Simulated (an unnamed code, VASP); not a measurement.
## MgTe in two plane-wave programs

Wanted: the spread between two codes on one cell, functional and k mesh. The cell is taken from a series of runs on this material, whose earlier steps may have relaxed, scaled, displaced or heated it; both programs get it as it stands. Other levels of theory on this material are compared in a session of their own.

Main program and level: unnamed code; plane waves, with VASP 6.6.1 beside it; PBE, spin-orbit coupling.

### 1. The starting structure

The structure is cubic, space group F-43m (No. 216). Conventional cell: a = 6.464 Å, b = 6.464 Å, c = 6.464 Å, α = 90.00°, β = 90.00°, γ = 90.00°. Te has 4 Mg at 2.80 Å nearest. Nearest to Mg lie 4 Te at 2.80 Å. Farther neighbours and most contacts between anions are not listed.

### 2. The unnamed code: single point, PBE, spin-orbit coupling

The unnamed code runs on its fully relativistic PAW (standard-fr) files.

A single point takes one fixed geometry, so differences don't come from the geometry; what else differs is listed under the comparison.

The input, input.yaml:

```yaml
crystal:
  lattice:
    - [0.0, 3.2319988239, 3.2319988239]
    - [3.2319988239, 0.0, 3.2319988239]
    - [3.2319988239, 3.2319988239, 0.0]
  atoms:
    - { symbol: Te, position: [0.25, 0.25, 0.25] }
    - { symbol: Mg, position: [0.0, 0.0, 0.0] }
kpoints:
  mp_grid: { grid: [6, 6, 6] }
scf:
  occupations: { method: fixed }
hamiltonian:
  xc: pbe
  pseudopotentials: { kind: paw_fr }
magnetization:
  noncollinear: true
  spin_orbit: true
output:
  optics:
    e_range: [0, 20]
    de: 0.05
    sigma: 0.1
    nscf_kmesh: { grid: [8, 8, 8] }
    bands: { spectra_wanted_up_to: 20 }
```

On the command line:

```bash
$ dft run input.yaml --threads 4 --pin off --max-ram 8192MiB --backend cpu --events-out ev --progress --plain --runs-dir out
```

Numbers of over 12 decimals in the logs are rounded to 6 here.

What it wrote:

```text
Engine: dft, x86_64-unknown-linux-gnu
Pseudopotentials: kind: paw_fr
Pseudopotential: Te, paw_fr, valence charge 16, recommended cutoff 420 eV (normal), Te.paw#standard-fr
Pseudopotential: Mg, paw_fr, valence charge 10, recommended cutoff 420 eV (normal), Mg.paw#standard-fr
Functional definition: PBE
  parameter kappa = 0.804
  parameter beta = 0.066725
  exchange = pbe_x(kappa = kappa, mu = beta*pi^2/3)
  correlation = pbe_c(beta = beta)
non-collinear run that drives no moment, with spin-orbit: no starting moment large enough to seed its density (crystal.atoms[].spin), no starting occupations that ask for one, no magnetisation constraint and no magnetic field, so the semilocal B_xc is pinned to zero
Crystal: 2 atoms, lattice volume = 67.522 Å³
Basis set: ecut = 420 eV, 1363 PW (Γ)
Bands: 34, of which v1, the nominal top of the filled ones, is band 26 counted from 1 (25 counted from 0)
Symmetry: 24 space group operations + 24 with time reversal
Magnetic group: BNS 216.75 (UNI 1577), of the structure as read, at distance tolerance 4.1e-5 Å
k-points: 16 of 216 (time reversal used)
Projection manifold: j_resolved (fully-relativistic pseudo-atomic orbitals)
Non-local potential: Te, projectors of the file, l = 0: 2, l = 1: 4, l = 2: 4, l = 3: 4
Non-local potential: Mg, projectors of the file, l = 0: 3, l = 1: 4, l = 2: 2
PAW form: soft (Blöchl's): semilocal exchange-correlation on the pseudo side does not see the compensation charge
PAW one-centre angular grid: Te, 590 points (default); XC on 64 Gauss nodes
PAW one-centre angular grid: Mg, 110 points (default); XC on 96 Gauss nodes
Initial density: superposition of atomic densities (chi_scale 0.1, normalization cell, long waves kept (reshape's long-wave potential 0.00 eV rms))
Initial wavefunctions: pseudopotential atomic-orbital guess
Functional: x = pbe(κ = 0.804, μ = 0.219515), c = pbe(β = 0.066725)
SCF iter   1: F=—  HF=-8908.315770 eV  |F-HF|=—  |Δ(HF+E_count)|=         —  Δρ=2.79e-2  dr2=3.82e-1  dr2_m=0.00e0 (ungated)  ethr=3.10e-3  |M|=0.00e0 ∫|m|=0.00e0 μB  |m|>n=0.0e0 m-floor=0.0e0 τ_xc=0.0e0  β_m=0.30  ⟨swp⟩=9.4  Hψ=2946  notcnv=0  defer=64
preconditioner: auto → none  [insulator: Δε(μ)=1.962 eV  Ē_g=9.869 eV  n_scr=14 (ndim 8)  ℏωp=12.8 eV  f_vac=0.033  ε∞_Penn≈2.7]
SCF iter   2: F=—  HF=-8908.261473 eV  |F-HF|=—  |Δ(HF+E_count)|=   5.43e-2  Δρ=1.77e-2  dr2=1.56e-1  dr2_m=0.00e0 (ungated)  ethr=1.47e-3  |M|=0.00e0 ∫|m|=0.00e0 μB  |m|>n=0.0e0 m-floor=0.0e0 τ_xc=0.0e0  β_m=0.54  ⟨swp⟩=2.1  Hψ=752  notcnv=0  defer=60
SCF iter   3: F=—  HF=-8908.261903 eV  |F-HF|=—  |Δ(HF+E_count)|=   4.30e-4  Δρ=2.28e-3  dr2=2.51e-3  dr2_m=0.00e0 (ungated)  ethr=6.02e-4  |M|=0.00e0 ∫|m|=0.00e0 μB  |m|>n=0.0e0 m-floor=0.0e0 τ_xc=0.0e0  β_m=0.60  ⟨swp⟩=3.4  Hψ=1037  notcnv=0  defer=62
SCF iter   4: F=—  HF=-8908.263746 eV  |F-HF|=—  |Δ(HF+E_count)|=   1.84e-3  Δρ=5.30e-4  dr2=1.51e-4  dr2_m=0.00e0 (ungated)  ethr=9.64e-6  |M|=0.00e0 ∫|m|=0.00e0 μB  |m|>n=0.0e0 m-floor=0.0e0 τ_xc=0.0e0  β_m=0.64  ⟨swp⟩=4.0  Hψ=1079  notcnv=0  defer=63
SCF iter   5: F=—  HF=-8908.263888 eV  |F-HF|=—  |Δ(HF+E_count)|=   1.43e-4  Δρ=9.68e-5  dr2=3.87e-6  dr2_m=0.00e0 (ungated)  ethr=5.80e-7  |M|=0.00e0 ∫|m|=0.00e0 μB  |m|>n=0.0e0 m-floor=0.0e0 τ_xc=0.0e0  β_m=0.74  ⟨swp⟩=2.1  Hψ=694  notcnv=0  defer=61
SCF iter   6: F=—  HF=-8908.263894 eV  |F-HF|=—  |Δ(HF+E_count)|=   5.26e-6  Δρ=1.43e-5  dr2=6.14e-8  dr2_m=0.00e0 (ungated)  ethr=1.49e-8  |M|=0.00e0 ∫|m|=0.00e0 μB  |m|>n=0.0e0 m-floor=0.0e0 τ_xc=0.0e0  β_m=0.86  ⟨swp⟩=2.0  Hψ=882  notcnv=0  defer=58
SCF iter   7: F=—  HF=-8908.263894 eV  |F-HF|=—  |Δ(HF+E_count)|=   1.08e-8  Δρ=2.32e-6  dr2=3.38e-9  dr2_m=0.00e0 (ungated)  ethr=2.36e-10  |M|=0.00e0 ∫|m|=0.00e0 μB  |m|>n=0.0e0 m-floor=0.0e0 τ_xc=0.0e0  β_m=0.86  ⟨swp⟩=2.0  Hψ=958  notcnv=0  defer=58
SCF iter   8: F=—  HF=-8908.263894 eV  |F-HF|=—  |Δ(HF+E_count)|=   1.27e-9  Δρ=2.44e-7  dr2=5.53e-11  dr2_m=0.00e0 (ungated)  ethr=1.30e-11  |M|=0.00e0 ∫|m|=0.00e0 μB  |m|>n=0.0e0 m-floor=0.0e0 τ_xc=0.0e0  β_m=0.83  ⟨swp⟩=2.0  Hψ=914  notcnv=0  defer=58
SCF iter   9: F=-8908.263894 eV  HF=-8908.263894 eV  |F-HF|=1.82e-12  |Δ(HF+E_count)|=  6.55e-11  Δρ=3.84e-8  dr2=1.51e-12  dr2_m=0.00e0 (ungated)  ethr=1.00e-12  |M|=0.00e0 ∫|m|=0.00e0 μB  |m|>n=0.0e0 m-floor=0.0e0 τ_xc=0.0e0  ⟨swp⟩=14.1  Hψ=3039  notcnv=0
SCF 1 converged in 9 iterations: F = -8908.263894 eV  dr2 = 1.51e-12
  greatest PAW one-centre occupation: 1.000 electrons in one spin orbital (limit 2), on the Mg atom at site 1 (counted from 0), in its partial waves of l = 0
NSCF: frozen V_eff on 29 k-points
output.optics: what the bands over the 87 summed would add to eps1, eps2 and the energy-loss function is held between a lower and an upper bound (6 Lanczos steps). eps1, eps2 and their loss function (loss_summed_bands) are given on every row as the summed bands alone make them. Along an axis, on a row where the two bounds hold the loss function to about 1 % of the greater of itself and 0.5 % of |1/eps|, its cell (loss_completed) is given, with the completed eps1 and eps2 that it is formed of (a cell that is left empty reads nan in the table and null in the record). The two bounds hold it so along every axis on all 401 rows up to 20.000 eV. [rest of the remark cut]
SCF converged after 9 iterations
Magnetization: |M| = 0.0000 μB,  M = (+0.0000, +0.0000, +0.0000) μB
Absolute magnetization: 0.0000 μB (∫|m|)
  site 0: m = (+0.0000, +0.0000, +0.0000) μB, |m| = 0.0000 μB  (R = 1.15 Å)
  site 1: m = (+0.0000, +0.0000, +0.0000) μB, |m| = 0.0000 μB  (R = 1.15 Å)
Free energy (F): -8908.263894 eV
Harris-Foulkes:  -8908.263894 eV  (|F-HF|=1.82e-12)
Internal energy: -8908.263894 eV  (E = F + TS)
E sigma→0 (E₀):  -8908.263894 eV
Fermi energy:    4.567012 eV
--- Per-component energies (eV) ---
  E_band       = -667.731392
  E_kinetic    = 256.612637
  E_local      = -3311.344613  (includes V_loc(G=0)·N_el)
  E_nonlocal   = -213.645232
  E_hartree    = 1576.154996
  E_xc         = -153.374608
  E_vxc        = -141.617045  (∫ρ·V_xc dr)
  E_paw        = -4958.822637  (= ΣΔE_a)
  E_vpaw       = -410.046880  (= ΣTr[D̂ρ^β])
  E_aug_tail   = -0.000211  (compensation charges beyond the density's cutoff)
  E_ewald      = -2103.844226
  E_smearing   = -0.000000  (= −TS)
  E_closure    = -0.000000  (closes the sum)
  Σ components = -8908.263894   (vs F -8908.263894, Δ=0.00e0)
--- Band table (eV; the first three rows and the last of 16) ---
  k-point 0: bands = [... 22 lower, 4.5670, 4.5670, 4.5670, 4.5670, 6.7245, 6.7245, 9.7735, 9.7735, ... 4 higher]
  k-point 1: bands = [... 22 lower, 4.0012, 4.0012, 4.4416, 4.4417, 7.6065, 7.6065, 9.8061, 9.8061, ... 4 higher]
  k-point 2: bands = [... 22 lower, 3.7265, 3.7265, 4.2245, 4.2247, 7.6687, 7.6687, 10.0033, 10.0075, ... 4 higher]
  k-point 15: bands = [... 22 lower, 2.4066, 2.7220, 2.9797, 3.0274, 8.2108, 8.2182, 8.9781, 9.0944, ... 4 higher]
```

Elapsed: 47 s, on 4 threads of Intel Xeon Platinum 8259CL at 2.50GHz (Skylake/Cascade Lake), shared host; peak memory 1.6 GiB.

Reading the cycles: dr2 is the Hartree energy of the density residual (eV), the measure of convergence; HF is the Harris–Foulkes estimate of the energy, which meets the free energy F at convergence.

### 3. VASP: single point, PBE, spin-orbit coupling

The same cell, functional and mesh now go to VASP, with its own data sets.

Lines of VASP's logs that name or quote its potential files are left out.

The input, INCAR:

```
SYSTEM = MgTe
PREC = Accurate
ENCUT = 520
EDIFF = 1E-06
NELM = 200
ISMEAR = 0
SIGMA = 0.01
LREAL = .FALSE.
ALGO = Normal
GGA = PE
LNONCOLLINEAR = .TRUE.
MAGMOM = 0 0 0 0 0 0
NBANDS = 20
GGA_COMPAT = .FALSE.
LASPH = .TRUE.
LSORBIT = .TRUE.
LORBIT = 11
LWAVE = .FALSE.
LCHARG = .FALSE.
ISIF = 2
EFERMI = MIDGAP
KPAR = 2
```

The input, POSCAR:

```
MgTe
1.0
    0.0000000000      3.2319988239      3.2319988239
    3.2319988239      0.0000000000      3.2319988239
    3.2319988239      3.2319988239      0.0000000000
Te Mg
1 1
Direct
    0.2500000000      0.2500000000      0.2500000000
    0.0000000000      0.0000000000      0.0000000000
```

The input, KPOINTS:

```
Automatic mesh
0
Gamma
6 6 6
0 0 0
```

Potentials, in the order of the species: Te and Mg (PBE family, release 64).

On the command line:

```bash
$ mpirun -np 2 vasp_ncl
```

What it wrote:

```text
[banner, memory and clock lines left out]
running    2 mpi-ranks, on    1 nodes
 distrk:  each k-point on    1 cores,    2 groups
 distr:  one band on    1 cores,    1 groups

 POSCAR found type information on POSCAR TeMg
 POSCAR found :  2 types and       2 ions
 LDA part: xc-table for (Slater+PW92), standard interpolation
 POSCAR, INCAR and KPOINTS ok, starting setup
 FFT: planning ... GRIDC
 FFT: planning ... GRID_SOFT
 FFT: planning ... GRID
 WAVECAR not read
 entering main loop
       N       E                     dE             d eps       ncg     rms          rms(c)
DAV:   1     0.257319235465E+02    0.25732E+02   -0.26232E+03   880   0.609E+02
DAV:   2    -0.429239305017E+01   -0.30024E+02   -0.27359E+02  1160   0.982E+01
DAV:   3    -0.664006013674E+01   -0.23477E+01   -0.23311E+01  1136   0.278E+01
DAV:   4    -0.668670089884E+01   -0.46641E-01   -0.46635E-01  1168   0.448E+00
DAV:   5    -0.668695003474E+01   -0.24914E-03   -0.24913E-03  1112   0.326E-01    0.383E+00
DAV:   6    -0.650949765928E+01    0.17745E+00   -0.15798E-01   928   0.212E+00    0.242E+00
DAV:   7    -0.648299489679E+01    0.26503E-01   -0.93807E-02  1028   0.154E+00    0.186E+00
DAV:   8    -0.648628640706E+01   -0.32915E-02   -0.60694E-03  1064   0.418E-01    0.803E-01
DAV:   9    -0.648802357337E+01   -0.17372E-02   -0.31176E-03   976   0.390E-01    0.284E-01
DAV:  10    -0.648795332306E+01    0.70250E-04   -0.22405E-04   996   0.982E-02    0.891E-02
DAV:  11    -0.648801818346E+01   -0.64860E-04   -0.33997E-05   980   0.321E-02    0.454E-02
DAV:  12    -0.648806804175E+01   -0.49858E-04   -0.67730E-05   960   0.449E-02    0.259E-02
DAV:  13    -0.648806866918E+01   -0.62743E-06   -0.87237E-07  1028   0.529E-03
   1 F= -.64880687E+01 E0= -.64880687E+01  d E =0.000000E+00  mag=    -0.0000    -0.0000     0.0000
```

OUTCAR, selected parts (step 3):

```text
ion  position               nearest neighbor table
   1  0.250  0.250  0.250-   2 2.80   2 2.80   2 2.80   2 2.80
   2  0.000  0.000  0.000-   1 2.80   1 2.80   1 2.80   1 2.80

  LATTYP: Found a face centered cubic cell.
 ALAT       =     6.4639976478

 Subroutine GETGRP returns: Found 24 space group operations
 (whereof 24 operations were pure point group operations)

The static configuration has the point symmetry T_d .

 Found     22 irreducible k-points:

   k-points           NKPTS =     22   k-points in BZ     NKDIM =     22   number of bands    NBANDS=     20

   dimension x,y,z NGX =    36 NGY =   36 NGZ =   36
   dimension x,y,z NGXF=    72 NGYF=   72 NGZF=   72

   ENCUT  =  520.0 eV  38.22 Ry    6.18 a.u.   8.50  8.50  8.50*2*pi/ulx,y,z

   NELECT =       8.0000    total number of electrons

 k-points in reciprocal lattice and weights: Automatic mesh
   0.00000000  0.00000000  0.00000000       0.005
   0.16666667  0.00000000  0.00000000       0.019
  -0.16666667  0.00000000  0.00000000       0.019
   0.33333333  0.00000000  0.00000000       0.019
  -0.33333333  0.00000000  0.00000000       0.019
   0.50000000  0.00000000  0.00000000       0.019
   0.16666667  0.16666667  0.00000000       0.028
   0.33333333  0.16666667  0.00000000       0.056
  -0.33333333 -0.16666667  0.00000000       0.056
[...]
-0.33333333  0.33333333  0.16666667       0.111
  -0.33333333  0.50000000  0.16666667       0.056

 average (electrostatic) potential at core
       1 -90.8134       2 -39.0847

 E-fermi :   3.2090

 k-point     1 :       0.0000    0.0000    0.0000
  band No.  band energies     occupation
    ...
      4       1.3210      1.00000
      5       2.1351      1.00000
      6       2.1351      1.00000
      7       2.1351      1.00000
      8       2.1351      1.00000
      9       4.2830      0.00000
     10       4.2830      0.00000
     11       7.3162      0.00000
     12       7.3162      0.00000
     13       7.3162      0.00000
    ...

 k-point     2 :       0.1667    0.0000    0.0000
  band No.  band energies     occupation
    ...
      4       0.5737      1.00000
      5       1.5789      1.00000
      6       1.5789      1.00000
      7       2.0088      1.00000
      8       2.0090      1.00000
      9       5.1666      0.00000
     10       5.1666      0.00000
     11       7.3595      0.00000
     12       7.3595      0.00000
     13       7.5682      0.00000
    ...

 k-point     3 :      -0.1667    0.0000    0.0000
  band No.  band energies     occupation
    ...
      4       0.5737      1.00000
      5       1.5789      1.00000
      6       1.5789      1.00000
      7       2.0088      1.00000
      8       2.0090      1.00000
      9       5.1666      0.00000
     10       5.1666      0.00000
     11       7.3595      0.00000
     12       7.3595      0.00000
     13       7.5682      0.00000
    ...

  Total        0.3235306      0.3235306      0.3235306      0.0000000      0.0000000     -0.0000000
  in kB        7.6768389      7.6768389      7.6768389      0.0000000      0.0000000     -0.0000000
  external PRESSURE =       7.6768389 kB  Pullay stress =       0.0000000 kB

  energy-cutoff  :      520.00
  volume of cell :       67.52
      direct lattice vectors                 reciprocal lattice vectors
     0.000000000  3.231998824  3.231998824    -0.154703027  0.154703027  0.154703027
     3.231998824  0.000000000  3.231998824     0.154703027 -0.154703027  0.154703027
     3.231998824  3.231998824  0.000000000     0.154703027  0.154703027 -0.154703027

 POSITION                                       TOTAL-FORCE (eV/Angst)
 -----------------------------------------------------------------------------------
      1.61600      1.61600      1.61600        -0.000000     -0.000000     -0.000000
      0.00000      0.00000      0.00000         0.000000      0.000000      0.000000
 -----------------------------------------------------------------------------------
    total drift:                                0.000000      0.000000      0.000000

  FREE ENERGIE OF THE ION-ELECTRON SYSTEM (eV)
  ---------------------------------------------------
  free  energy   TOTEN  =        -6.4880686692 eV

  energy  without entropy=       -6.4880686692  energy(sigma->0) =       -6.48806867

 Spin-Orbit-Coupling matrix elements
 Ion:    1  E_soc:     -0.1795258
 Ion:    2  E_soc:     -0.0001639

 total charge
# of ion       s       p       d       tot
------------------------------------------
    1        1.336   2.152   0.010   3.497
    2        0.174   0.128   0.023   0.325
--------------------------------------------------
tot          1.510   2.279   0.033   3.822

 magnetization (x)
# of ion       s       p       d       tot
------------------------------------------
    1       -0.000  -0.000  -0.000  -0.000
    2       -0.000  -0.000  -0.000  -0.000
--------------------------------------------------
tot         -0.000  -0.000  -0.000  -0.000

 magnetization (y)
# of ion       s       p       d       tot
------------------------------------------
    1        0.000   0.000   0.000   0.000
    2        0.000   0.000  -0.000   0.000
--------------------------------------------------
tot          0.000   0.000   0.000   0.000

 magnetization (z)
# of ion       s       p       d       tot
------------------------------------------
    1        0.000  -0.000   0.000  -0.000
    2       -0.000   0.000   0.000  -0.000
--------------------------------------------------
tot         -0.000  -0.000   0.000  -0.000

[... 3 further parts left out ...]
```

The run ends at a pressure of 0.77 GPa.

### 4. Side by side

Known differences besides the potentials themselves: spin-orbit coupling enters by fully relativistic files in the unnamed code and inside the spheres in VASP; fixed occupations in the unnamed code, narrow Gaussian smearing in VASP; the data sets hold 26 valence electrons in the unnamed code (on its fully relativistic PAW (standard-fr) files) and 8 in VASP; the cutoff is 420 eV in the unnamed code and 520 eV in VASP. Total energies have different zeros and are not compared.

Compared:

```csv
quantity,unnamed code,VASP,difference
gap on the k mesh (eV),2.157,2.148,+0.010
```

A gap on the mesh is an upper bound, since the band edges may lie between its points.

### 5. Summary of results

| Item | Value |
| --- | --- |
| difference in gap on the k mesh (single point, PBE, spin-orbit coupling) | 0.0096 eV |

**Reading.** The difference in gap on the k mesh is 0.0096 eV (single point, PBE, spin-orbit coupling), within the 0.08 eV picked in this series as the mark of a large difference. The data sets hold unlike numbers of valence electrons (26 in the unnamed code and 8 in VASP), so part of the differences may come from the potentials. 4 further pairs of this series are not shown here. Such differences can come from data sets, numerical settings and the points named under the comparisons, not from the functional's error against experiment.

[Lines on the potential files, build, host, timing and source positions are cut from VASP's logs without a mark.]

[Logs are printed without paths, hosts, clocks, repeated set-up lines and the standing remarks that a program may print on its own settings, such as how far it seeks lower states.]

[Hosts, paths, dates, database ids (printed as entryN), source tags and the programs' standing remarks are cut or masked in the printed files.]

[VASP runs that did not converge can be left out without a line of their own.]
